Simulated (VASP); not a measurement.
# YIn (P4/mmm) in VASP: further runs, part 3 of 3

VASP 6.6.1.

## (5) Single point, PBEsol

This run uses another cell than the first one, of 28.95 Å³/atom, 1.073 times its volume.

Input file INCAR:

```
PREC = Accurate ; ENCUT = 520
EDIFF = 1E-7 ; ISMEAR = -1
SIGMA = 0.1 ; LREAL = False
LASPH = True ; NELM = 60
ALGO = Normal ; ISIF = 2
LWAVE = False ; LCHARG = False
GGA = PS ; NBANDS = 19
```

Input file KPOINTS:

```
regular mesh
0
Gamma
  8 8 7
```

Input file POSCAR:

```
YIn
1.0
    3.6567903722      0.0000000000      0.0000000000
    0.0000000000      3.6567903722      0.0000000000
    0.0000000000      0.0000000000      4.3303737931
Y In
1 1
Direct
    0.0000000000      0.0000000000      0.0000000000
    0.5000000000      0.5000000000      0.5000000000
```

Potentials or basis: VASP PAW PBE potentials, release 64 (Y_sv, In_d).

Command:

```
$ cat potpaw_PBE.64/Y_sv/POTCAR potpaw_PBE.64/In_d/POTCAR > POTCAR
$ mpirun -np 1 vasp_std > vasp.out
```

OUTCAR:

```text
PREC = Accurate
   ENCUT = 520
   EDIFF = 1E-7
   ISMEAR = -1
   LREAL = False
   LASPH = True
   NELM = 60
   ISIF = 2
   GGA = PS

 ion  position               nearest neighbor table
   1  0.000  0.000  0.000-   2 3.37   2 3.37   2 3.37   2 3.37   2 3.37   2 3.37   2 3.37   2 3.37

   2  0.500  0.500  0.500-   1 3.37   1 3.37   1 3.37   1 3.37   1 3.37   1 3.37   1 3.37   1 3.37

  LATTYP: Found a simple tetragonal cell.
 ALAT       =     3.6567903722
 C/A-ratio  =     1.1842007204

  Lattice vectors:

 A1 = (   3.6567903722,   0.0000000000,   0.0000000000)
 A2 = (   0.0000000000,   3.6567903722,   0.0000000000)
 A3 = (   0.0000000000,   0.0000000000,   4.3303737931)

Analysis of symmetry for initial positions (statically):
=====================================================================
 Subroutine PRICEL returns:
 Original cell was already a primitive cell.

 Routine SETGRP: Setting up the symmetry group for a
 simple tetragonal supercell.

 Subroutine GETGRP returns: Found 16 space group operations
 (whereof 16 operations were pure point group operations)
 out of a pool of 16 trial point group operations.

The static configuration has the point symmetry D_4h.

Analysis of symmetry for dynamics (positions and initial velocities):
=====================================================================
 Subroutine PRICEL returns:
 Original cell was already a primitive cell.

 Routine SETGRP: Setting up the symmetry group for a
 simple tetragonal supercell.

 Subroutine GETGRP returns: Found 16 space group operations
 (whereof 16 operations were pure point group operations)
 out of a pool of 16 trial point group operations.

The dynamic configuration has the point symmetry D_4h.

 Subroutine INISYM returns: Found 16 space group operations
 (whereof 16 operations are pure point group operations),
 and found     1 'primitive' translations

[... 110 lines left out ...]
   EFERMI_NEDOS =   21; number of points for ismear=-14 and -15
   IALGO  =     38    algorithm
   IMIX   =      4    mixing-type and parameters
     AMIX     =   0.40;   BMIX     =  1.00
     AMIX_MAG =   1.60;   BMIX_MAG =  1.00
  volume/ion in A,a.u.               =      28.95       195.39
  Fermi-wavevector in a.u.,A,eV,Ry     =   1.220591  2.306582 20.270528  1.489842
  Thomas-Fermi vector in A             =   2.355803
   LORBIT       =      0    0 simple, 1 ext, 2 COOP (PROOUT), +10 PAW based schemes
   GGA     = PS    functional components
   LHFCALC =     F    Hartree Fock is set to
   AEXX    =    0.0000 exact exchange contribution
   IVDW    =     0    specifies the selected vdW correction
   LEPSILON=     F    determine dielectric tensor
   LRPA    =     F    only Hartree local field effects (RPA)
 non-spin polarized calculation
  energy-cutoff  :      520.00
  volume of cell :       57.91
 maximum number of plane-waves:      1572
 NGX is ok and might be reduce to    28
   NGX = 13   NGY = 13   NGZ = 17

 number of electron      23.9999998 magnetization

 Free energy of the ion-electron system (eV)
  ---------------------------------------------------
  ext. energy  EPLUGINS =         0.00000000
  ---------------------------------------------------
  free energy    TOTEN  =       -10.79044890 eV

  energy without entropy =      -10.74097284  energy(sigma->0) =      -10.76571087

 E-fermi :   5.0626     XC(G=0): -10.0011

 val. band max:        5.0534757767   @ k =   0.3750   0.3750   0.4286
 cond. band min:       5.0672774575   @ k =   0.1250   0.1250   0.2857
 fundamental gap:      0.0138016809
 Fermi energy:         5.0626282511

 k-point     1 :       0.0000    0.0000    0.0000
  band No.  band energies     occupation
      1     -38.0085      2.00000
      2     -18.0087      2.00000
      3     -17.8730      2.00000
      4     -17.8730      2.00000
      5      -9.1278      2.00000
      6      -9.0535      2.00000
[... 505 lines left out ...]
      6      -9.0457      2.00000
[... 11 lines left out ...]
     18      11.2864      0.00000
     19      11.5901      0.00000

 [... further k-points ...]

------------------------ aborting loop because EDIFF is reached ----------------------------------------

  FORCE on cell =-STRESS in cart. coord.  units (eV):
  Direction    XX          YY          ZZ          XY          YZ          ZX
  --------------------------------------------------------------------------------------
  -------------------------------------------------------------------------------------
  Total       -2.2006624     -2.2006624     -2.3335223      0.0000000     -0.0000000      0.0000000
  in kB      -60.8889508    -60.8889508    -64.5649807      0.0000000     -0.0000000      0.0000000
  external PRESSURE =     -62.1142941 kB  Pullay stress =       0.0000000 kB

 VOLUME and BASIS-vectors are now :
 -----------------------------------------------------------------------------
  energy-cutoff  :      520.00
  volume of cell :       57.91
      direct lattice vectors                 reciprocal lattice vectors
     3.656790372  0.000000000  0.000000000     0.273463857  0.000000000  0.000000000
     0.000000000  3.656790372  0.000000000     0.000000000  0.273463857  0.000000000
     0.000000000  0.000000000  4.330373793     0.000000000  0.000000000  0.230926947

 POSITION                                       TOTAL-FORCE (eV/Angst)
 -----------------------------------------------------------------------------------
      0.00000      0.00000      0.00000         0.000000      0.000000      0.000000
      1.82840      1.82840      2.16519         0.000000      0.000000      0.000000
 -----------------------------------------------------------------------------------
    total drift:                                0.000000      0.000000      0.000000

  FREE ENERGIE OF THE ION-ELECTRON SYSTEM (eV)
  ---------------------------------------------------
  free  energy   TOTEN  =       -10.7904489015 eV

  energy  without entropy=      -10.7409728412  energy(sigma->0) =      -10.76571087
```

OSZICAR:

```text
N       E                     dE             d eps       ncg     rms          rms(c)
DAV:   1     0.162120673055E+03    0.16212E+03   -0.12171E+04  2294   0.148E+03
DAV:   2    -0.664266059462E+00   -0.16278E+03   -0.15856E+03  2321   0.353E+02
DAV:   3    -0.109704858423E+02   -0.10306E+02   -0.10153E+02  3005   0.855E+01
DAV:   4    -0.113826985171E+02   -0.41221E+00   -0.40943E+00  3378   0.142E+01
DAV:   5    -0.113935729216E+02   -0.10874E-01   -0.10859E-01  2828   0.204E+00    0.218E+01
DAV:   6    -0.108705821040E+02    0.52299E+00   -0.69774E-01  2554   0.557E+00    0.146E+01
DAV:   7    -0.108119587557E+02    0.58623E-01   -0.70167E-01  2954   0.641E+00    0.309E+00
DAV:   8    -0.107922537964E+02    0.19705E-01   -0.16712E-01  2548   0.251E+00    0.502E-01
DAV:   9    -0.107905284600E+02    0.17253E-02   -0.14127E-02  2951   0.752E-01    0.205E-01
DAV:  10    -0.107904503573E+02    0.78103E-04   -0.70031E-04  2805   0.210E-01    0.124E-01
DAV:  11    -0.107904541550E+02   -0.37977E-05   -0.14113E-04  3016   0.103E-01    0.728E-02
DAV:  12    -0.107904489249E+02    0.52301E-05   -0.13206E-05  2539   0.252E-02    0.166E-02
DAV:  13    -0.107904488865E+02    0.38398E-07   -0.20633E-06  3463   0.845E-03    0.492E-03
DAV:  14    -0.107904489015E+02   -0.14983E-07   -0.12016E-07  1794   0.270E-03
   1 F= -.10790449E+02 E0= -.10765711E+02  d E =-.494761E-01
```

stdout:

```text
POSCAR found type information on POSCAR Y In
 POSCAR found :  2 types and       2 ions
 scaLAPACK will be used
 -----------------------------------------------------------------------------
|                                                                             |
|                                                                             |
|     You enforced a specific xc type in the INCAR file but a different       |
|     I HOPE YOU KNOW WHAT YOU ARE DOING!                                     |
|                                                                             |
 -----------------------------------------------------------------------------

 LDA part: xc-table for (Slater+PW92), standard interpolation
 POSCAR, INCAR and KPOINTS ok, starting setup
 FFT: planning ... GRIDC
 FFT: planning ... GRID_SOFT
 FFT: planning ... GRID
 WAVECAR not read
 entering main loop
```

Run time: 35 s. Hardware: 1 thread of Intel Xeon 6975P-C, shared host; peak memory 0.23 GiB.

What came out:

* Free energy: -10.7904 eV
* Pressure: -6.2 GPa
* Band gap on the k mesh: zero (band 12 reaches 5.28 eV, above the bottom of band 13 at 3.43 eV)

Stress tensor (GPa, compression positive):
```
-6.09  0.00  0.00
 0.00 -6.09  0.00
 0.00  0.00 -6.46
```

Levels at points of the mesh, in eV from the Fermi level:
```csv
k point,band 9,band 10,band 11,band 12,band 13,band 14,band 15,band 16
"(0.00, 0.00, 0.00)",-14.05,-7.60,-0.45,-0.16,1.07,3.10,3.10,3.82
"(0.50, 0.00, 0.00)",-14.00,-5.15,-3.65,-0.45,0.31,1.47,3.25,4.98
"(0.50, 0.50, 0.00)",-13.95,-4.26,-0.98,-0.98,0.20,1.36,1.36,3.24
```

Caveat: the PAW data sets were made with another functional, which shifts forces and pressure a little; spin-orbit coupling is left out, which moves the levels of the heavy elements.

## (6) Overview

```csv
cell,gap on the mesh (eV),pressure (GPa)
"a = 3.572, b = 3.572, c = 4.230 Å, 2 atoms",none,-3.3
"a = 3.601, b = 3.601, c = 4.264 Å, 2 atoms",none,-4.4
"a = 3.629, b = 3.629, c = 4.297 Å, 2 atoms",none,-5.4
"a = 3.657, b = 3.657, c = 4.330 Å, 2 atoms",none,-6.2
```

Alike in all rows: task single point; level PBEsol; potentials or basis VASP PAW PBE potentials, release 64 (Y_sv, In_d); no spin polarisation; k mesh 8 × 8 × 7; cutoff (eV) 520; smearing fermi-dirac 0.1 eV.

Caveats: the PAW data sets were made with another functional, which shifts forces and pressure a little; spin-orbit coupling is left out, which moves the levels of the heavy elements.

Absolute energies hang on the potentials; compare differences alone.
